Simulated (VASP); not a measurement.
# YAu (P4/mmm) in VASP: notebook

The runs below take YAu through single point, with r2SCAN.

All numbers are computed with VASP 6.6.1; they aren't measurements. Logs are shortened: lines on timing, memory, paths and dates and some standing lists are left out, and cuts for length are marked.

### Step 1. The cell of the first run

The structure is tetragonal, space group P4/mmm (No. 123). Conventional cell: a = 3.659 Å, b = 3.659 Å, c = 3.367 Å, α = 90.00°, β = 90.00°, γ = 90.00°. Y (site symmetry 4/mmm) has 8 Au at 3.09 Å and 6 Y at 3.37 to 3.66 Å within 4.1 Å. Within 4.1 Å of Au (site symmetry 4/mmm) lie 8 Y at 3.09 Å and 6 Au at 3.37 to 3.66 Å.

### Step 2. Single point, r2SCAN

Contents of POSCAR:

```
YAu
1.0
    3.6593058691      0.0000000000      0.0000000000
    0.0000000000      3.6593058691      0.0000000000
    0.0000000000      0.0000000000      3.3665613996
Y Au
1 1
Direct
    0.5000000000      0.5000000000      0.5000000000
    0.0000000000      0.0000000000      0.0000000000
```

Contents of INCAR.step1:

```
PREC = Accurate
ENCUT = 520
ISMEAR = 0
SIGMA = 0.15
LREAL = False
LASPH = True
NELM = 60
NBANDS = 18
GGA = PE
ALGO = Normal
EDIFF = 1E-4
LWAVE = True
LCHARG = False
```

Contents of INCAR.step2:

```
PREC = Accurate
ENCUT = 520
EDIFF = 1E-7
ISMEAR = 0
SIGMA = 0.15
LREAL = False
LASPH = True
NELM = 60
ALGO = Normal
ISIF = 2
LWAVE = False
LCHARG = True
METAGGA = R2SCAN
LMIXTAU = True
LELF = True
LVHAR = True
NBANDS = 18
ISTART = 1
```

Contents of KPOINTS:

```
Automatic mesh
0
Gamma
  16 16 16
```

Potentials or basis: VASP PAW PBE potentials, release 64 (Y_sv, Au).

Launch:

```sh
> cat potpaw_PBE.64/Y_sv/POTCAR potpaw_PBE.64/Au/POTCAR > POTCAR
> cp INCAR.step1 INCAR
> mpirun -np 1 vasp_std > vasp.out
> cp INCAR.step2 INCAR
> mpirun -np 1 vasp_std > vasp.out
```

OUTCAR:

```text
PREC = Accurate
   ENCUT = 520
   EDIFF = 1E-7
   ISMEAR = 0
   LREAL = False
   LASPH = True
   NELM = 60
   ISIF = 2
   METAGGA = R2SCAN
   ISTART = 1

 ion  position               nearest neighbor table
   1  0.500  0.500  0.500-   2 3.09   2 3.09   2 3.09   2 3.09   2 3.09   2 3.09   2 3.09   2 3.09

   2  0.000  0.000  0.000-   1 3.09   1 3.09   1 3.09   1 3.09   1 3.09   1 3.09   1 3.09   1 3.09

  LATTYP: Found a simple tetragonal cell.
 ALAT       =     3.6593058691
 C/A-ratio  =     0.9200000000

  Lattice vectors:

 A1 = (   3.6593058691,   0.0000000000,   0.0000000000)
 A2 = (   0.0000000000,   3.6593058691,   0.0000000000)
 A3 = (   0.0000000000,   0.0000000000,   3.3665613996)

Analysis of symmetry for initial positions (statically):
=====================================================================
 Subroutine PRICEL returns:
 Original cell was already a primitive cell.

 Routine SETGRP: Setting up the symmetry group for a
 simple tetragonal supercell.

 Subroutine GETGRP returns: Found 16 space group operations
 (whereof 16 operations were pure point group operations)
 out of a pool of 16 trial point group operations.

The static configuration has the point symmetry D_4h.

Analysis of symmetry for dynamics (positions and initial velocities):
=====================================================================
 Subroutine PRICEL returns:
 Original cell was already a primitive cell.

 Routine SETGRP: Setting up the symmetry group for a
 simple tetragonal supercell.

 Subroutine GETGRP returns: Found 16 space group operations
 (whereof 16 operations were pure point group operations)
 out of a pool of 16 trial point group operations.

The dynamic configuration has the point symmetry D_4h.

 Subroutine INISYM returns: Found 16 space group operations
 (whereof 16 operations are pure point group operations),
 and found     1 'primitive' translations

----------------------------------------------------------------------------------------

                                     Primitive cell

  volume of cell :      45.0800

  direct lattice vectors                    reciprocal lattice vectors
     3.659305869  0.000000000  0.000000000     0.273275871  0.000000000  0.000000000
     0.000000000  3.659305869  0.000000000     0.000000000  0.273275871  0.000000000
     0.000000000  0.000000000  3.366561400     0.000000000  0.000000000  0.297038991

  length of vectors
     3.659305869  3.659305869  3.366561400     0.273275871  0.273275871  0.297038991

  position of ions in fractional coordinates (direct lattice)
     0.500000000  0.500000000  0.500000000
     0.000000000  0.000000000  0.000000000

  ion indices of the primitive-cell ions
   primitive index   ion index
                 1           1
                 2           2

----------------------------------------------------------------------------------------

 KPOINTS: Automatic mesh

Automatic generation of k-mesh.
 Grid dimensions read from file:
 generate k-points for:   16   16   16

 Generating k-lattice:

  Cartesian coordinates                     Fractional coordinates (reciprocal lattice)
     0.017079742  0.000000000  0.000000000     0.062500000  0.000000000  0.000000000
     0.000000000  0.017079742  0.000000000     0.000000000  0.062500000  0.000000000
     0.000000000  0.000000000  0.018564937     0.000000000  0.000000000  0.062500000

  Length of vectors
     0.017079742  0.017079742  0.018564937

  Shift w.r.t. Gamma in fractional coordinates (k-lattice)
     0.000000000  0.000000000  0.000000000

 Subroutine IBZKPT returns following result:
 ===========================================

 Found    405 irreducible k-points:

 Following reciprocal coordinates:
            Coordinates               Weight
  0.000000  0.000000  0.000000      1.000000
  0.062500  0.000000  0.000000      4.000000
  0.125000  0.000000  0.000000      4.000000
  0.187500  0.000000  0.000000      4.000000
  0.250000  0.000000  0.000000      4.000000
  0.312500  0.000000  0.000000      4.000000
[... 16 lines left out ...]
  0.437500  0.125000  0.000000      8.000000
  0.500000  0.125000  0.000000      4.000000
 [... further k-points ...]
   k-points           NKPTS =    405   k-points in BZ     NKDIM =    405   number of bands    NBANDS=     18
   number of dos      NEDOS =    301   number of ions     NIONS =      2
   total plane-waves  NPLWV =  21952
   dimension x,y,z NGX =    28 NGY =   28 NGZ =   28
   dimension x,y,z NGXF=    56 NGYF=   56 NGZF=   56
   ions per type =               1   1
   NGX,Y,Z   is equivalent  to a cutoff of  12.72, 12.72, 13.83 a.u.
   NGXF,Y,Z  is equivalent  to a cutoff of  25.44, 25.44, 27.65 a.u.
 SYSTEM =  unknown system
   PREC   = accura    normal or accurate (medium, high low for compatibility)
   ISTART =      1    job   : 0-new  1-cont  2-samecut
   ICHARG =      0    charge: 1-file 2-atom 10-const
   ISPIN  =      1    spin polarized calculation?
   LNONCOLLINEAR =      F non collinear calculations
   LSORBIT =      F    spin-orbit coupling
   LASPH  =      T    aspherical Exc in radial PAW
   ENCUT  =  520.0 eV  38.22 Ry    6.18 a.u.   6.80  6.80  6.26*2*pi/ulx,y,z
   NELM   =     60;   NELMIN=  2; NELMDL=  0     # of ELM steps
   EDIFF  = 0.1E-06   stopping-criterion for ELM
   LREAL  =      F    real-space projection
   EDIFFG = 0.1E-05   stopping-criterion for IOM
   NSW    =      0    number of steps for IOM
   IBRION =     -1    ionic relax: 0-MD 1-quasi-New 2-CG
   NFREE  =      0    steps in history (QN), initial steepest desc. (CG)
   ISIF   =      2    stress and relaxation
   ISYM   =      2    0-nonsym 1-usesym 2-fastsym
   POTIM  = 0.5000    time-step for ionic-motion
   TEBEG  =    0.0;   TEEND  =   0.0 temperature during run
   PSTRESS=    0.0 pullay stress
   NELECT =      22.0000    total number of electrons
   NUPDOWN=      -1.0000    fix difference up-down
   EMIN   =  10.00;   EMAX   =-10.00  energy-range for DOS
   EFERMI =   0.00;   METHOD = LEGACY
   ISMEAR =     0;   SIGMA  =   0.15  broadening in eV -4-tet -1-fermi 0-gaus
   EFERMI_NEDOS =   21; number of points for ismear=-14 and -15
   IALGO  =     38    algorithm
   IMIX   =      4    mixing-type and parameters
     AMIX     =   0.40;   BMIX     =  1.00
     AMIX_MAG =   1.60;   BMIX_MAG =  1.00
  volume/ion in A,a.u.               =      22.54       152.11
  Fermi-wavevector in a.u.,A,eV,Ry     =   1.288905  2.435678 22.603050  1.661277
  Thomas-Fermi vector in A             =   2.420831
   LORBIT       =      0    0 simple, 1 ext, 2 COOP (PROOUT), +10 PAW based schemes
   METAGGA = R2SCAN    functional components
   LHFCALC =     F    Hartree Fock is set to
   AEXX    =    0.0000 exact exchange contribution
   IVDW    =     0    specifies the selected vdW correction
   LEPSILON=     F    determine dielectric tensor
   LRPA    =     F    only Hartree local field effects (RPA)
 non-spin polarized calculation
 Gauss-broadening in eV      SIGMA  =   0.15
  energy-cutoff  :      520.00
  volume of cell :       45.08
 maximum number of plane-waves:      1232
 NGX is ok and might be reduce to    28
   NGX = 13   NGY = 13   NGZ = 13

 number of electron      22.0000002 magnetization

 Free energy of the ion-electron system (eV)
  ---------------------------------------------------
  ext. energy  EPLUGINS =         0.00000000
  ---------------------------------------------------
  free energy    TOTEN  =       -72.71324886 eV

  energy without entropy =      -72.70011943  energy(sigma->0) =      -72.70668415

 E-fermi :   6.4028     XC(G=0): -11.8669

 val. band max:        6.4026019346   @ k =   0.2500   0.0000   0.0000
 cond. band min:       6.4036475091   @ k =   0.2500   0.1250   0.0625
 fundamental gap:      0.0010455746
 Fermi energy:         6.4027975483

 k-point     1 :       0.0000    0.0000    0.0000
  band No.  band energies     occupation
      1     -38.2671      2.00000
      2     -17.4793      2.00000
      3     -17.4793      2.00000
      4     -17.3737      2.00000
      5      -1.5908      2.00000
      6       0.3539      2.00000
[... 10 lines left out ...]
     17      11.6342      0.00000
     18      13.6545      0.00000

 k-point     2 :       0.0625    0.0000    0.0000
  band No.  band energies     occupation
      1     -38.2664      2.00000
      2     -17.4907      2.00000
      3     -17.4787      2.00000
      4     -17.3731      2.00000
      5      -1.5283      2.00000
      6       0.3676      2.00000
[... 10 lines left out ...]
     17      12.2435      0.00000
     18      13.9471      0.00000

 k-point     3 :       0.1250    0.0000    0.0000
  band No.  band energies     occupation
      1     -38.2643      2.00000
      2     -17.5231      2.00000
      3     -17.4771      2.00000
      4     -17.3715      2.00000
      5      -1.3449      2.00000
      6       0.4061      2.00000
[... 10 lines left out ...]
     17      13.1414      0.00000
     18      14.6314      0.00000

 k-point     4 :       0.1875    0.0000    0.0000
  band No.  band energies     occupation
      1     -38.2612      2.00000
      2     -17.5712      2.00000
      3     -17.4747      2.00000
      4     -17.3689      2.00000
      5      -1.0530      2.00000
      6       0.4659      2.00000
[... 375 lines left out ...]
      4     -17.3567      2.00000
      5       0.1040      2.00000
      6       0.8039      2.00000
[... 10 lines left out ...]
     17      15.4829      0.00000
     18      17.8101      0.00000

 k-point    23 :       0.4375    0.1250    0.0000
  band No.  band energies     occupation
      1     -38.2463      2.00000
      2     -17.7508      2.00000
      3     -17.5017      2.00000
      4     -17.3548      2.00000
      5       0.2730      2.00000
      6       0.8883      2.00000
[... 10 lines left out ...]
     17      15.9124      0.00000
     18      17.4780      0.00000

 k-point    24 :       0.5000    0.1250    0.0000
  band No.  band energies     occupation
      1     -38.2455      2.00000
      2     -17.7612      2.00000
      3     -17.5009      2.00000
      4     -17.3542      2.00000
      5       0.3269      2.00000
      6       0.9263      2.00000
[... 10 lines left out ...]
     17      16.0563      0.00000
     18      17.3354      0.00000

 [... further k-points ...]

------------------------ aborting loop because EDIFF is reached ----------------------------------------

  FORCE on cell =-STRESS in cart. coord.  units (eV):
  Direction    XX          YY          ZZ          XY          YZ          ZX
  --------------------------------------------------------------------------------------
  -------------------------------------------------------------------------------------
  Total        0.0361868      0.0361868      1.6715728      0.0000000      0.0000000      0.0000000
  in kB        1.2861047      1.2861047     59.4089537      0.0000000      0.0000000      0.0000000
  external PRESSURE =      20.6603877 kB  Pullay stress =       0.0000000 kB

 VOLUME and BASIS-vectors are now :
 -----------------------------------------------------------------------------
  energy-cutoff  :      520.00
  volume of cell :       45.08
      direct lattice vectors                 reciprocal lattice vectors
     3.659305869  0.000000000  0.000000000     0.273275871  0.000000000  0.000000000
     0.000000000  3.659305869  0.000000000     0.000000000  0.273275871  0.000000000
     0.000000000  0.000000000  3.366561400     0.000000000  0.000000000  0.297038991

 POSITION                                       TOTAL-FORCE (eV/Angst)
 -----------------------------------------------------------------------------------
      1.82965      1.82965      1.68328         0.000000      0.000000      0.000000
      0.00000      0.00000      0.00000         0.000000      0.000000      0.000000
 -----------------------------------------------------------------------------------
    total drift:                               -0.000000      0.000000      0.000000

  FREE ENERGIE OF THE ION-ELECTRON SYSTEM (eV)
  ---------------------------------------------------
  free  energy   TOTEN  =       -72.7132488624 eV

  energy  without entropy=      -72.7001194337  energy(sigma->0) =      -72.70668415
```

Wall time 10 min (1 thread of Intel Xeon 6975P-C (Granite Rapids), shared host); peak memory 0.49 GiB.

Results:

```
Free energy            : -72.7132 eV
Pressure               : 2.1 GPa
Band gap on the k mesh : zero (bands 11 and 12 overlap by 2.96 eV)
```

Stress tensor (GPa, compression positive):
```
0.13 0.00 0.00
0.00 0.13 0.00
0.00 0.00 5.94
```

Levels at points of the mesh, in eV from the Fermi level:
| k point | band 8 | band 9 | band 10 | band 11 | band 12 | band 13 | band 14 | band 15 |
| --- | --- | --- | --- | --- | --- | --- | --- | --- |
| (0.00, 0.00, 0.00) | -4.92 | -4.63 | -4.63 | 0.80 | 1.36 | 4.59 | 4.85 | 4.85 |
| (0.50, 0.00, 0.00) | -4.76 | -4.50 | -3.51 | -3.49 | 0.06 | 1.17 | 2.27 | 4.38 |
| (0.50, 0.50, 0.00) | -5.06 | -4.16 | -3.39 | -0.18 | -0.18 | 1.03 | 4.24 | 4.24 |
| (0.00, 0.00, 0.50) | -5.06 | -4.69 | -3.13 | -2.61 | 0.49 | 1.04 | 1.04 | 3.96 |
| (0.50, 0.00, 0.50) | -5.40 | -4.02 | -2.63 | 0.13 | 0.37 | 2.00 | 3.55 | 4.10 |
| (0.50, 0.50, 0.50) | -4.10 | -3.87 | -2.00 | -2.00 | -1.67 | 0.01 | 5.44 | 5.90 |

Caveat: the stress differs along the axes, from 0 to 6 GPa; the PAW data sets were made with another functional, which shifts forces and pressure a little; spin-orbit coupling is left out, which moves the levels of the heavy elements.

[end of part 1 of 2]
